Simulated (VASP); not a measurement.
## Vibrations of NiI2 at several levels of theory

How much do the zone-centre frequencies of NiI2 depend on the functional? The starting structure is a cell with measured lattice constants from the literature and the atomic positions of a computed structure of the Materials Project. These runs hold a net moment, 2.0 μB a cell; experiment finds antiferromagnetic order in this phase at low temperature (arxiv:2307.10686), so these aren't the modes of its ground state.

Main program and level: VASP 6.6.1; Kohn-Sham DFT with plane waves and PAW; LDA+U (Ni d 6.2 eV), PBEsol+U (Ni d 6.2 eV) and PBE+U (Ni d 6.2 eV).

## (1) Starting point

Symmetry: R-3m, No. 166, trigonal system. The conventional cell has a = 3.928 Å, b = 3.928 Å, c = 19.808 Å, α = 90.00°, β = 90.00°, γ = 120.00°. I has 3 Ni at 2.69 Å nearest. Nearest to Ni lie 6 I at 2.69 Å. Farther neighbours and most contacts between anions are not listed.

## (2) Modes with LDA+U (Ni d 6.2 eV)

LDA, the lowest rung, knows the local density alone. The U is chosen by hand, not computed for this crystal, and pushes the named shell towards whole occupations. The cell comes from a relaxation at this level, not shown (82.20 Å³).

INCAR reads:

```
SYSTEM = NiI2
PREC = Accurate
ENCUT = 450
EDIFF = 1E-08
NELM = 100
ISMEAR = 0
SIGMA = 0.03
LREAL = .FALSE.
ALGO = Normal
GGA = CA
NBANDS = 20
ISPIN = 2
MAGMOM = 0 0 1
LDAU = .TRUE.
LDAUTYPE = 2
LDAUL = -1 2
LDAUU = 0 6.2
LDAUJ = 0 0
LDAUPRINT = 1
LASPH = .TRUE.
LMAXMIX = 4
LORBIT = 11
LWAVE = .FALSE.
LCHARG = .FALSE.
KPAR = 8
IBRION = 6
NFREE = 2
POTIM = 0.015
NSW = 1
ISIF = 2
```

POSCAR reads:

```
NiI2
1.0
   -3.8331967669      0.0000000000      0.0000000000
    1.9165983834     -3.3196457779      0.0000000000
    1.9165983834      1.1065485926      6.4595603370
I Ni
2 1
Direct
    0.4887815199      0.7443907600      0.2331722798
    0.5112184801      0.2556092400      0.7668277202
    0.0000000000      0.0000000000      0.0000000000
```

KPOINTS reads:

```
Automatic mesh
0
Gamma
10 10 10
0 0 0
```

Potentials, in the order of the species: I and Ni (LDA family, release 64).

Launch:

```console
$ mpirun -np 8 vasp_std
```

The program printed:

```text
[banner, memory and clock lines left out]
running    8 mpi-ranks, on    1 nodes
 distrk:  each k-point on    1 cores,    8 groups
 distr:  one band on    1 cores,    1 groups

 POSCAR found type information on POSCAR I Ni
 POSCAR found :  2 types and       3 ions
|                                                                             |
|           W    W    AA    RRRRR   N    N  II  N    N   GGGG   !!!           |
|           W    W   A  A   R    R  NN   N  II  NN   N  G    G  !!!           |
|           W    W  A    A  R    R  N N  N  II  N N  N  G       !!!           |
|           W WW W  AAAAAA  RRRRR   N  N N  II  N  N N  G  GGG   !            |
|           WW  WW  A    A  R   R   N   NN  II  N   NN  G    G                |
|           W    W  A    A  R    R  N    N  II  N    N   GGGG   !!!           |
|                                                                             |
|     For optimal performance we recommend to set                             |
|       NCORE = 2 up to number-of-cores-per-socket                            |
|     NCORE specifies how many cores store one orbital (NPAR=cpu/NCORE).      |
|     This setting can greatly improve the performance of VASP for DFT.       |
|     The default, NCORE=1 might be grossly inefficient on modern             |
|     multi-core architectures or massively parallel machines. Do your        |
|     Unfortunately you need to use the default for GW and RPA                |
|     calculations (for HF NCORE is supported but not extensively tested      |
|     yet).                                                                   |
|                                                                             |

 LDA part: xc-table for (Slater(with rela. corr.)+CA(PZ))
 , standard interpolation
 POSCAR, INCAR and KPOINTS ok, starting setup
 FFT: planning ... GRIDC
 FFT: planning ... GRID_SOFT
 FFT: planning ... GRID
 WAVECAR not read
 entering main loop
       N       E                     dE             d eps       ncg     rms          rms(c)
DAV:   1     0.138916460170E+03    0.13892E+03   -0.89090E+03  9280   0.954E+02
DAV:   2     0.446993973089E+01   -0.13445E+03   -0.12902E+03 10064   0.219E+02
DAV:   3    -0.697759103982E+01   -0.11448E+02   -0.11263E+02 11188   0.758E+01
DAV:   4    -0.726699393130E+01   -0.28940E+00   -0.28904E+00 12560   0.117E+01
DAV:   5    -0.727129101319E+01   -0.42971E-02   -0.42969E-02 11396   0.136E+00    0.977E+00
DAV:   6    -0.795864460609E+01   -0.68735E+00   -0.25396E+00 11408   0.292E+01    0.681E+00
DAV:   7    -0.816481228518E+01   -0.20617E+00   -0.10813E+00 11328   0.260E+01    0.512E+00
DAV:   8    -0.825423725279E+01   -0.89425E-01   -0.35910E-01 10356   0.809E+00    0.239E+00
DAV:   9    -0.828306241462E+01   -0.28825E-01   -0.62059E-02 12784   0.194E+00    0.126E+00
DAV:  10    -0.829064300494E+01   -0.75806E-02   -0.22868E-02 11652   0.439E+00    0.255E-01
DAV:  11    -0.829217145191E+01   -0.15284E-02   -0.72217E-03 11376   0.859E-01    0.147E-01
DAV:  12    -0.829246277257E+01   -0.29132E-03   -0.20757E-03 11940   0.458E-01    0.131E-01
DAV:  13    -0.829251004158E+01   -0.47269E-04   -0.34984E-04 11636   0.494E-01    0.449E-02
DAV:  14    -0.829255692199E+01   -0.46880E-04   -0.11356E-04 13436   0.153E-01    0.186E-02
DAV:  15    -0.829256652588E+01   -0.96039E-05   -0.31923E-05 12184   0.502E-02    0.981E-03
DAV:  16    -0.829256935517E+01   -0.28293E-05   -0.38207E-06 12824   0.371E-02    0.661E-03
DAV:  17    -0.829257080516E+01   -0.14500E-05   -0.24816E-06 13344   0.204E-02    0.517E-03
DAV:  18    -0.829257120232E+01   -0.39716E-06   -0.73675E-07 12552   0.168E-02    0.302E-03
DAV:  19    -0.829257153148E+01   -0.32916E-06   -0.44318E-07 12708   0.115E-02    0.151E-03
DAV:  20    -0.829257162134E+01   -0.89860E-07   -0.37086E-07 12824   0.856E-03    0.950E-04
DAV:  21    -0.829257162780E+01   -0.64549E-08   -0.45650E-08  8920   0.320E-03
   1 F= -.82925716E+01 E0= -.82925716E+01  d E =-.570118E-14  mag=     2.0000
[... from here on, the cycles between the ionic steps are left out ...]
   2 F= -.82922871E+01 E0= -.82922871E+01  d E =-.685086E-14  mag=     2.0000
   3 F= -.82922869E+01 E0= -.82922869E+01  d E =-.685043E-14  mag=     2.0000
   4 F= -.82919593E+01 E0= -.82919593E+01  d E =-.108685E-14  mag=     2.0000
   5 F= -.82919650E+01 E0= -.82919650E+01  d E =-.371809E-13  mag=     2.0000
   6 F= -.82920387E+01 E0= -.82920387E+01  d E =-.583472E-14  mag=     2.0000
   7 F= -.82920387E+01 E0= -.82920387E+01  d E =-.583539E-14  mag=     2.0000
   8 F= -.82918602E+01 E0= -.82918602E+01  d E =-.822634E-14  mag=     2.0000
 Finite differences progress:
  Degree of freedom:   4/  4
  Displacement:        1/  2
  Total:               7/  8
 bond charge predicted
       N       E                     dE             d eps       ncg     rms          rms(c)
DAV:   1    -0.828232592954E+01    0.95342E-02   -0.43409E+00  9544   0.116E+01    0.102E+00
DAV:   2    -0.829026680774E+01   -0.79409E-02   -0.31506E-02 10872   0.137E+00    0.523E-01
DAV:   3    -0.829184566347E+01   -0.15789E-02   -0.12617E-03 10892   0.339E-01    0.195E-01
DAV:   4    -0.829184450862E+01    0.11549E-05   -0.19379E-04 11296   0.200E-01    0.101E-01
DAV:   5    -0.829185889872E+01   -0.14390E-04   -0.79396E-05 11228   0.766E-02    0.350E-02
DAV:   6    -0.829186019876E+01   -0.13000E-05   -0.16678E-05 11432   0.731E-02    0.124E-02
DAV:   7    -0.829186026654E+01   -0.67784E-07   -0.53871E-06 10576   0.499E-02    0.796E-03
DAV:   8    -0.829186018737E+01    0.79170E-07   -0.71047E-07 11096   0.587E-03    0.474E-03
DAV:   9    -0.829186017816E+01    0.92109E-08   -0.32101E-07 11516   0.699E-03    0.119E-03
DAV:  10    -0.829186017408E+01    0.40816E-08   -0.78625E-08 10760   0.382E-03
   9 F= -.82918602E+01 E0= -.82918602E+01  d E =-.821952E-14  mag=     2.0000
 Finite differences progress:
  Degree of freedom:   4/  4
  Displacement:        2/  2
  Total:               8/  8
```

Elapsed: 8.8 min, on 8 MPI ranks of Intel Xeon Platinum 8259CL at 2.50GHz (Skylake/Cascade Lake), shared host; peak memory 13 GiB.

The logs omit lines about the potential files and the build; timing stands in the text.

Parts of OUTCAR (step 2):

```text
ion  position               nearest neighbor table
   1  0.489  0.744  0.233-   3 2.68   3 2.68   3 2.68
   2  0.511  0.256  0.767-   3 2.68   3 2.68   3 2.68
   3  0.000  0.000  0.000-   1 2.68   2 2.68   2 2.68   1 2.68   2 2.68   1 2.68

  LATTYP: Found a trigonal (rhomboedric) cell.
 ALAT       =     6.8281563323
 COS(alpha) =     0.8424257245

 Subroutine GETGRP returns: Found 12 space group operations
 (whereof 12 operations were pure point group operations)

The static configuration has the point symmetry D_3d.

 Found    116 irreducible k-points:

   k-points           NKPTS =    116   k-points in BZ     NKDIM =    116   number of bands    NBANDS=     20

   dimension x,y,z NGX =    28 NGY =   28 NGZ =   48
   dimension x,y,z NGXF=    56 NGYF=   56 NGZF=   96

   ENCUT  =  450.0 eV  33.07 Ry    5.75 a.u.   6.63  6.63 11.81*2*pi/ulx,y,z

   NELECT =      24.0000    total number of electrons

 k-points in reciprocal lattice and weights: Automatic mesh
   0.00000000  0.00000000  0.00000000       0.001
   0.10000000 -0.00000000 -0.00000000       0.006
   0.20000000 -0.00000000 -0.00000000       0.006
   0.30000000 -0.00000000 -0.00000000       0.006
   0.40000000  0.00000000  0.00000000       0.006
   0.50000000 -0.00000000  0.00000000       0.003
   0.00000000  0.10000000  0.00000000       0.006
   0.10000000  0.10000000 -0.00000000       0.012
   0.20000000  0.10000000 -0.00000000       0.012
[...]
0.10000000  0.10000000  0.40000000       0.006
   0.00000000  0.00000000  0.50000000       0.001

atom =   3  type =  2  l = 2

 onsite density matrix

spin component  1

  0.9770 -0.0000 -0.0000  0.0171 -0.0000
 -0.0000  0.9899 -0.0000  0.0000  0.0171
 -0.0000 -0.0000  0.9660 -0.0000  0.0000
  0.0171  0.0000 -0.0000  0.9899 -0.0000
 -0.0000  0.0171  0.0000 -0.0000  0.9770

spin component  2

  0.7492 -0.0000 -0.0000 -0.3084  0.0000
 -0.0000  0.5078 -0.0000  0.0000 -0.3084
 -0.0000 -0.0000  0.9604 -0.0000  0.0000
 -0.3084  0.0000 -0.0000  0.5078 -0.0000
  0.0000 -0.3084  0.0000 -0.0000  0.7492

 occupancies and eigenvectors

  o =  0.2973  v =  0.0000  0.0000  0.0000  0.0000  0.0000  0.5636 -0.0163  0.0000  0.8258 -0.0112      0.0000  0.0000  0.0000  0.0000  0.0000  0.0000  0.0000  0.0000  0.0000  0.0000
  o =  0.2973  v =  0.0000  0.0000  0.0000  0.0000  0.0000 -0.0112 -0.8258  0.0000 -0.0163 -0.5636      0.0000  0.0000  0.0000  0.0000  0.0000  0.0000  0.0000  0.0000  0.0000  0.0000
  o =  0.9597  v =  0.0000  0.0000  0.0000  0.0000  0.0000  0.6033  0.3850  0.0000 -0.4117 -0.5641      0.0000  0.0000  0.0000  0.0000  0.0000  0.0000  0.0000  0.0000  0.0000  0.0000
  o =  0.9597  v =  0.0000  0.0000  0.0000  0.0000  0.0000  0.5641 -0.4117 -0.0000 -0.3850  0.6033      0.0000  0.0000  0.0000  0.0000  0.0000  0.0000  0.0000  0.0000  0.0000  0.0000
  o =  0.9604  v =  0.0000  0.0000  0.0000  0.0000  0.0000 -0.0000 -0.0000  1.0000  0.0000  0.0000      0.0000  0.0000  0.0000  0.0000  0.0000  0.0000  0.0000  0.0000  0.0000  0.0000
  o =  0.9652  v = -0.6022 -0.3874 -0.0000  0.4163  0.5604  0.0000  0.0000  0.0000  0.0000  0.0000      0.0000  0.0000  0.0000  0.0000  0.0000  0.0000  0.0000  0.0000  0.0000  0.0000
  o =  0.9652  v =  0.5604 -0.4163 -0.0000 -0.3874  0.6022  0.0000  0.0000  0.0000  0.0000  0.0000      0.0000  0.0000  0.0000  0.0000  0.0000  0.0000  0.0000  0.0000  0.0000  0.0000
  o =  0.9660  v =  0.0000  0.0000 -1.0000 -0.0000 -0.0000  0.0000  0.0000  0.0000  0.0000  0.0000      0.0000  0.0000  0.0000  0.0000  0.0000  0.0000  0.0000  0.0000  0.0000  0.0000
  o =  1.0017  v = -0.5686  0.0131  0.0000 -0.8225  0.0090  0.0000  0.0000  0.0000  0.0000  0.0000      0.0000  0.0000  0.0000  0.0000  0.0000  0.0000  0.0000  0.0000  0.0000  0.0000
  o =  1.0017  v =  0.0090  0.8225  0.0000  0.0131  0.5686  0.0000  0.0000  0.0000  0.0000  0.0000      0.0000  0.0000  0.0000  0.0000  0.0000  0.0000  0.0000  0.0000  0.0000  0.0000

 average (electrostatic) potential at core
       1 -91.0531       2 -91.0900       3 -86.2430

 E-fermi :   5.2535

 spin component 1
 k-point     1 :       0.0000    0.0000    0.0000
  band No.  band energies     occupation
    ...
      9       4.7095      1.00000
     10       4.7425      1.00000
     11       4.7425      1.00000
     12       4.9358      1.00000
     13       4.9358      1.00000
     14       9.1821      0.00000
     15       9.6617      0.00000
     16      11.5243      0.00000
     17      11.5243      0.00000
     18      12.9485      0.00000
    ...

 k-point     2 :       0.1000   -0.0000   -0.0000
  band No.  band energies     occupation
    ...
      9       3.9805      1.00000
     10       4.4247      1.00000
     11       4.4444      1.00000
     12       4.7380      1.00000
     13       4.9961      1.00000
     14       9.7390      0.00000
     15      10.1825      0.00000
     16      11.0631      0.00000
     17      11.8800      0.00000
     18      13.0245      0.00000
    ...

 k-point     3 :       0.2000   -0.0000   -0.0000
  band No.  band energies     occupation
    ...
      9       2.6536      1.00000
     10       3.4155      1.00000
     11       3.9085      1.00000
     12       4.7397      1.00000
     13       4.9737      1.00000
     14       9.5112      0.00000
     15      10.4950      0.00000
     16      11.7858      0.00000
     17      12.5746      0.00000
     18      13.0378      0.00000
    ...

 k-point     4 :       0.3000   -0.0000   -0.0000
  band No.  band energies     occupation
    ...
      9       1.5728      1.00000
     10       2.6650      1.00000
     11       3.3698      1.00000
     12       4.7590      1.00000
     13       4.9077      1.00000
     14       8.6473      0.00000
     15      10.2505      0.00000
     16      11.5229      0.00000
     17      12.5034      0.00000
     18      12.5555      0.00000
    ...

 k-point     5 :       0.4000    0.0000    0.0000
  band No.  band energies     occupation
    ...
      9       0.8885      1.00000
     10       2.7001      1.00000
     11       2.9778      1.00000
     12       4.7806      1.00000
     13       4.8530      1.00000
     14       7.8959      0.00000
     15       9.9514      0.00000
     16      10.4915      0.00000
     17      11.9389      0.00000
     18      12.2198      0.00000
    ...

 k-point     6 :       0.5000   -0.0000    0.0000
  band No.  band energies     occupation
    ...
      9       0.6798      1.00000
     10       2.8335      1.00000
     11       2.8852      1.00000
     12       4.7895      1.00000
     13       4.8328      1.00000
     14       7.5445      0.00000
     15       9.8696      0.00000
     16      10.0740      0.00000
     17      11.7444      0.00000
     18      12.0805      0.00000
    ...

  Total        0.0020230      0.0020230     -0.0064577      0.0000000      0.0000000      0.0000000
  in kB        0.0394326      0.0394326     -0.1258738      0.0000000      0.0000000      0.0000000
  external PRESSURE =      -0.0156695 kB  Pullay stress =       0.0000000 kB

  energy-cutoff  :      450.00
  volume of cell :       82.20
      direct lattice vectors                 reciprocal lattice vectors
    -3.833196767  0.000000000  0.000000000    -0.260878859 -0.150618480  0.103206199
     1.916598383 -3.319645778  0.000000000     0.000000000 -0.301236959  0.051603099
     1.916598383  1.106548593  6.459560337     0.000000000  0.000000000  0.154809298

 POSITION                                       TOTAL-FORCE (eV/Angst)
 -----------------------------------------------------------------------------------
     -0.00000     -2.21310      1.50619         0.000000      0.000000     -0.047270
     -0.00000      0.00000      4.95337         0.000000      0.000000     -0.047513
     -0.00000      0.00000     -0.01500        -0.000000     -0.000000      0.094783
 -----------------------------------------------------------------------------------
    total drift:                               -0.000013     -0.000009      0.000127

  FREE ENERGIE OF THE ION-ELECTRON SYSTEM (eV)
  ---------------------------------------------------
  free  energy   TOTEN  =        -8.2918601741 eV

  energy  without entropy=       -8.2918601741  energy(sigma->0) =       -8.29186017

 Eigenvectors and eigenvalues of the dynamical matrix
 ----------------------------------------------------

   1 f  =    5.691425 THz    35.760277 2PiTHz  189.845496 cm-1    23.537831 meV
             X         Y         Z           dx          dy          dz
     -0.000000 -2.213097  1.506190     0.000000    0.000000   -0.306308
     -0.000000  0.000000  4.953370     0.000000    0.000000   -0.306308
      0.000000  0.000000  0.000000    -0.000000   -0.000000    0.901305

   2 f  =    4.929344 THz    30.971982 2PiTHz  164.425221 cm-1    20.386120 meV
             X         Y         Z           dx          dy          dz
     -0.000000 -2.213097  1.506190    -0.104116   -0.288399   -0.000000
     -0.000000  0.000000  4.953370    -0.104116   -0.288399   -0.000000
      0.000000  0.000000  0.000000     0.305979    0.847554    0.000000

   3 f  =    4.929344 THz    30.971982 2PiTHz  164.425221 cm-1    20.386120 meV
             X         Y         Z           dx          dy          dz
     -0.000000 -2.213097  1.506190    -0.288399    0.104116   -0.000000
     -0.000000  0.000000  4.953370    -0.288399    0.104116   -0.000000
      0.000000  0.000000  0.000000     0.847554   -0.305979    0.000000

   4 f  =    3.845653 THz    24.162950 2PiTHz  128.277176 cm-1    15.904336 meV
             X         Y         Z           dx          dy          dz
     -0.000000 -2.213097  1.506190    -0.000000   -0.000000    0.707107
     -0.000000  0.000000  4.953370     0.000000    0.000000   -0.707107
      0.000000  0.000000  0.000000     0.000000   -0.000000   -0.000000

   5 f  =    2.274019 THz    14.288080 2PiTHz   75.853093 cm-1     9.404581 meV
             X         Y         Z           dx          dy          dz
     -0.000000 -2.213097  1.506190    -0.240111   -0.665091   -0.000000
     -0.000000  0.000000  4.953370     0.240111    0.665091    0.000000
      0.000000  0.000000  0.000000    -0.000000    0.000000   -0.000000

   6 f  =    2.274019 THz    14.288080 2PiTHz   75.853093 cm-1     9.404581 meV
             X         Y         Z           dx          dy          dz
     -0.000000 -2.213097  1.506190     0.665091   -0.240111    0.000000
     -0.000000  0.000000  4.953370    -0.665091    0.240111   -0.000000
      0.000000  0.000000  0.000000     0.000000    0.000000   -0.000000

   7 f/i=    0.001163 THz     0.007308 2PiTHz    0.038794 cm-1     0.004810 meV
             X         Y         Z           dx          dy          dz
     -0.000000 -2.213097  1.506190    -0.000000    0.000000   -0.637319
     -0.000000  0.000000  4.953370    -0.000000    0.000000   -0.637319
      0.000000  0.000000  0.000000    -0.000000    0.000000   -0.433185

   8 f/i=    0.001385 THz     0.008703 2PiTHz    0.046204 cm-1     0.005729 meV
             X         Y         Z           dx          dy          dz
     -0.000000 -2.213097  1.506190    -0.025004    0.636679    0.000000
     -0.000000  0.000000  4.953370    -0.025004    0.636679    0.000000
      0.000000  0.000000  0.000000    -0.017016    0.433289    0.000000

   9 f/i=    0.001385 THz     0.008703 2PiTHz    0.046204 cm-1     0.005729 meV
             X         Y         Z           dx          dy          dz
     -0.000000 -2.213097  1.506190    -0.636679   -0.025004   -0.000000
     -0.000000  0.000000  4.953370    -0.636679   -0.025004   -0.000000
      0.000000  0.000000  0.000000    -0.433289   -0.017016   -0.000000

 ELASTIC MODULI CONTR FROM IONIC RELAXATION (kBar)
 Direction    XX          YY          ZZ          XY          YZ          ZX
 --------------------------------------------------------------------------------
 XX         -77.2683    -68.6625   -181.8568     -0.0000    -28.2129      0.0000
 YY         -68.6625    -77.2683   -181.8568     -0.0000     28.2129      0.0000
 ZZ        -181.8568   -181.8568   -453.2548     -0.0000      0.0000      0.0000
 XY          -0.0000     -0.0000     -0.0000     -4.3029      0.0000    -28.2107
 YZ         -28.2129     28.2129      0.0000      0.0000   -184.9849     -0.0000
 ZX           0.0000      0.0000      0.0000    -28.2107     -0.0000   -184.9561
 --------------------------------------------------------------------------------

 total charge
# of ion       s       p       d       tot
------------------------------------------
    1        1.517   2.775   0.030   4.322
    2        1.517   2.775   0.030   4.322
    3        0.366   0.379   8.349   9.094
--------------------------------------------------
tot          3.401   5.929   8.409  17.739

 magnetization (x)
# of ion       s       p       d       tot
------------------------------------------
    1        0.010   0.176   0.002   0.187
    2        0.010   0.176   0.002   0.187
    3        0.003   0.003   1.425   1.431
--------------------------------------------------
tot          0.022   0.355   1.428   1.806

[... 6 further parts left out ...]
```

The last energy, forces, stress and levels in OUTCAR belong to the last displaced cell, not to the cell of POSCAR.

LDA+U (Ni d 6.2 eV): the zone-centre modes are A2u 189.8, Eu 164.4, A1g 128.3, Eg 75.9 cm⁻¹.

(Continued in part 2 of 2.)

[Lines on the potential files, build, host, timing and source positions are cut from VASP's logs without a mark.]

[Logs are printed without paths, hosts, clocks, repeated set-up lines and the standing remarks that a program may print on its own settings, such as how far it seeks lower states.]

[Hosts, paths, dates, database ids (printed as entryN), source tags and the programs' standing remarks are cut or masked in the printed files.]
